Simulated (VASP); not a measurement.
# ZrMoC2 (R-3m) in VASP: notebook, part 2 of 2

VASP 6.6.1. Earlier steps stand in the parts before.

### Step 4. Single point, r2SCAN

POSCAR

```
ZrMoC2
1.0
    1.6007200000      0.9241800000      5.2523500000
   -1.6007200000      0.9241800000      5.2523500000
    0.0000000000     -1.8483500000      5.2523500000
Zr Mo C
1 1 2
Direct
    0.5000000000      0.5000000000      0.5000000000
    0.0000000000      0.0000000000      0.0000000000
    0.2556400000      0.2556400000      0.2556400000
    0.7443600000      0.7443600000      0.7443600000
```

INCAR.step1

```
ALGO = Normal
EDIFF = 1E-4
ENCUT = 520
GGA = PE
ISMEAR = -1
LASPH = True
LCHARG = False
LREAL = False
LWAVE = True
NBANDS = 25
NELM = 80
PREC = Accurate
SIGMA = 0.1
```

INCAR.step2

```
ALGO = Normal
EDIFF = 1E-6
ENCUT = 520
ISIF = 2
ISMEAR = -1
ISTART = 1
LASPH = True
LCHARG = True
LELF = True
LMIXTAU = True
LREAL = False
LVHAR = True
LWAVE = False
METAGGA = R2SCAN
NBANDS = 25
NELM = 80
PREC = Accurate
SIGMA = 0.1
```

KPOINTS

```
k-points
0
Gamma
  9 9 9
```

Potentials or basis: VASP PAW PBE potentials, release 64 (Zr_sv, Mo_sv, C).

Command:

```
> cat potpaw_PBE.64/Zr_sv/POTCAR potpaw_PBE.64/Mo_sv/POTCAR potpaw_PBE.64/C/POTCAR > POTCAR
> cp INCAR.step1 INCAR
> mpirun -np 1 vasp_std > vasp.out
> cp INCAR.step2 INCAR
> mpirun -np 1 vasp_std > vasp.out
```

OUTCAR:

```text
EDIFF = 1E-6
   ENCUT = 520
   ISIF = 2
   ISMEAR = -1
   ISTART = 1
   LASPH = True
   LREAL = False
   METAGGA = R2SCAN
   NELM = 80
   PREC = Accurate

 ion  position               nearest neighbor table
   1  0.500  0.500  0.500-   3 2.32   4 2.32   3 2.32   3 2.32   4 2.32   4 2.32   2 3.21   2 3.21
                             2 3.21   2 3.21   2 3.21   2 3.21
   2  0.000  0.000  0.000-   4 2.22   3 2.22   4 2.22   4 2.22   3 2.22   3 2.22   1 3.21   1 3.21
                             1 3.21   1 3.21   1 3.21   1 3.21
   3  0.256  0.256  0.256-   2 2.22   2 2.22   2 2.22   1 2.32   1 2.32   1 2.32
   4  0.744  0.744  0.744-   2 2.22   2 2.22   2 2.22   1 2.32   1 2.32   1 2.32

  LATTYP: Found a trigonal (rhomboedric) cell.
 ALAT       =     5.5680870785
 COS(alpha) =     0.8347090055

  Lattice vectors:

 A1 = (   1.6007200000,   0.9241800000,   5.2523500000)
 A2 = (  -1.6007200000,   0.9241800000,   5.2523500000)
 A3 = (   0.0000000000,  -1.8483500000,   5.2523500000)

Analysis of symmetry for initial positions (statically):
=====================================================================
 Subroutine PRICEL returns:
 Original cell was already a primitive cell.

 Routine SETGRP: Setting up the symmetry group for a
 trigonal (rhombohedral) supercell.

 Subroutine GETGRP returns: Found 12 space group operations
 (whereof 12 operations were pure point group operations)
 out of a pool of 12 trial point group operations.

The static configuration has the point symmetry D_3d.

Analysis of symmetry for dynamics (positions and initial velocities):
=====================================================================
 Subroutine PRICEL returns:
 Original cell was already a primitive cell.

 Routine SETGRP: Setting up the symmetry group for a
 trigonal (rhombohedral) supercell.

 Subroutine GETGRP returns: Found 12 space group operations
[... 117 lines left out ...]
   PSTRESS=    0.0 pullay stress
   NELECT =      34.0000    total number of electrons
   NUPDOWN=      -1.0000    fix difference up-down
   EMIN   =  10.00;   EMAX   =-10.00  energy-range for DOS
   EFERMI =   0.00;   METHOD = LEGACY
   ISMEAR =    -1;   SIGMA  =   0.10  broadening in eV -4-tet -1-fermi 0-gaus
   EFERMI_NEDOS =   21; number of points for ismear=-14 and -15
   IALGO  =     38    algorithm
   IMIX   =      4    mixing-type and parameters
     AMIX     =   0.40;   BMIX     =  1.00
     AMIX_MAG =   1.60;   BMIX_MAG =  1.00
  volume/ion in A,a.u.               =      11.66        78.65
  Fermi-wavevector in a.u.,A,eV,Ry     =   1.473588  2.784677 29.544524  2.171461
  Thomas-Fermi vector in A             =   2.588463
   LORBIT       =      0    0 simple, 1 ext, 2 COOP (PROOUT), +10 PAW based schemes
   METAGGA = R2SCAN    functional components
   LHFCALC =     F    Hartree Fock is set to
   AEXX    =    0.0000 exact exchange contribution
   IVDW    =     0    specifies the selected vdW correction
   LEPSILON=     F    determine dielectric tensor
   LRPA    =     F    only Hartree local field effects (RPA)
 non-spin polarized calculation
  energy-cutoff  :      520.00
  volume of cell :       46.62
 maximum number of plane-waves:      1273
 NGX is ok and might be reduce to    42
   NGX = 21   NGY = 21   NGZ = 21

 number of electron      34.0000001 magnetization

 Free energy of the ion-electron system (eV)
  ---------------------------------------------------
  ext. energy  EPLUGINS =         0.00000000
  ---------------------------------------------------
  free energy    TOTEN  =       -70.69877614 eV

  energy without entropy =      -70.65590625  energy(sigma->0) =      -70.67734120

 E-fermi :  11.5225     XC(G=0): -13.7322

 val. band max:       11.4729665499   @ k =   0.4444   0.4444   0.2222
 cond. band min:      11.5262796801   @ k =  -0.2222  -0.4444   0.1111
 fundamental gap:      0.0533131302
 Fermi energy:        11.5225315664

 k-point     1 :       0.0000    0.0000    0.0000
  band No.  band energies     occupation
      1     -52.3798      2.00000
      2     -39.1332      2.00000
      3     -25.6974      2.00000
      4     -25.6034      2.00000
      5     -25.6034      2.00000
      6     -16.7047      2.00000
[... 661 lines left out ...]
     24      17.6740      0.00000
     25      18.4540      0.00000

 [... further k-points ...]
[... 5 lines left out ...]
  --------------------------------------------------------------------------------------
  -------------------------------------------------------------------------------------
  Total       -0.7921635     -0.7921645     -0.9203431      0.0000000     -0.0000006      0.0000000
  in kB      -27.2238881    -27.2239201    -31.6289705      0.0000000     -0.0000201      0.0000000
  external PRESSURE =     -28.6922596 kB  Pullay stress =       0.0000000 kB

 VOLUME and BASIS-vectors are now :
 -----------------------------------------------------------------------------
  energy-cutoff  :      520.00
  volume of cell :       46.62
      direct lattice vectors                 reciprocal lattice vectors
     1.600720000  0.924180000  5.252350000     0.312359438  0.180340700  0.063463542
    -1.600720000  0.924180000  5.252350000    -0.312359438  0.180340700  0.063463542
     0.000000000 -1.848350000  5.252350000     0.000000000 -0.360681399  0.063463885

 POSITION                                       TOTAL-FORCE (eV/Angst)
 -----------------------------------------------------------------------------------
      0.00000      0.00001      7.87852         0.000000      0.000000     -0.000000
      0.00000      0.00000      0.00000         0.000000      0.000000     -0.000000
      0.00000      0.00000      4.02813         0.000000     -0.000000     -0.190887
      0.00000      0.00001     11.72892         0.000000      0.000000      0.190887
 -----------------------------------------------------------------------------------
    total drift:                                0.000000      0.000000      0.000000

  FREE ENERGIE OF THE ION-ELECTRON SYSTEM (eV)
  ---------------------------------------------------
  free  energy   TOTEN  =       -70.6987761432 eV

  energy  without entropy=      -70.6559062476  energy(sigma->0) =      -70.67734120
```

OUTCAR.step1:

```text
EDIFF = 1E-4
   ENCUT = 520
   GGA = PE
   ISMEAR = -1
   LASPH = True
   LREAL = False
[... 902 lines left out ...]
      0.00000      0.00000      0.00000         0.000000     -0.000000      0.000000
      0.00000      0.00000      4.02813         0.000000     -0.000000     -0.140977
      0.00000      0.00001     11.72892         0.000000      0.000000      0.140977
 -----------------------------------------------------------------------------------
    total drift:                                0.000000      0.000000      0.000000

  FREE ENERGIE OF THE ION-ELECTRON SYSTEM (eV)
  ---------------------------------------------------
  free  energy   TOTEN  =       -39.5496879824 eV

  energy  without entropy=      -39.5030134467  energy(sigma->0) =      -39.52635071
```

Run time: 8 min. Hardware: 1 thread of Intel Xeon 6975P-C (Granite Rapids), shared host; peak memory 0.35 GiB.

What came out:

- Free energy: -70.6988 eV
- Pressure: -2.9 GPa
- Largest force: 0.191 eV/Å
- Band gap on the k mesh: zero (bands 17 and 18 overlap by 1.47 eV)

Forces in eV/Å, atoms in the order of the input:
```
Zr   0.000  0.000  0.000
Mo   0.000  0.000  0.000
C    0.000  0.000 -0.191
C    0.000  0.000  0.191
```

Levels at points of the mesh, in eV from the Fermi level:
| k point | band 13 | band 14 | band 15 | band 16 | band 17 | band 18 | band 19 | band 20 | band 21 | band 22 |
| --- | --- | --- | --- | --- | --- | --- | --- | --- | --- | --- |
| (0.00, 0.00, 0.00) | -5.21 | -1.34 | -1.34 | -1.03 | -0.09 | -0.08 | -0.08 | 0.73 | 0.73 | 3.07 |

Caveat: the PAW data sets were made with another functional, which shifts forces and pressure a little.

### Step 5. The runs side by side

```csv
smearing,gap on the mesh (eV),pressure (GPa),largest force (eV/Å)
fermi-dirac 0.25 eV,none,-2.3,0.18
fermi-dirac 0.15 eV,none,-2.8,0.18
fermi-dirac 0.1 eV,none,-2.9,0.19
```

Alike in all rows: task single point; level r2SCAN; potentials or basis VASP PAW PBE potentials, release 64 (Zr_sv, Mo_sv, C); no spin polarisation; cell as given; k mesh 9 × 9 × 9; cutoff (eV) 520.

Caveats: the PAW data sets were made with another functional, which shifts forces and pressure a little; so wide a smearing shifts energies and pressures (at least some runs).

Absolute energies hang on the potentials; compare differences alone.

The gap in the log of VASP goes by the Fermi energy; the results here count the filled bands.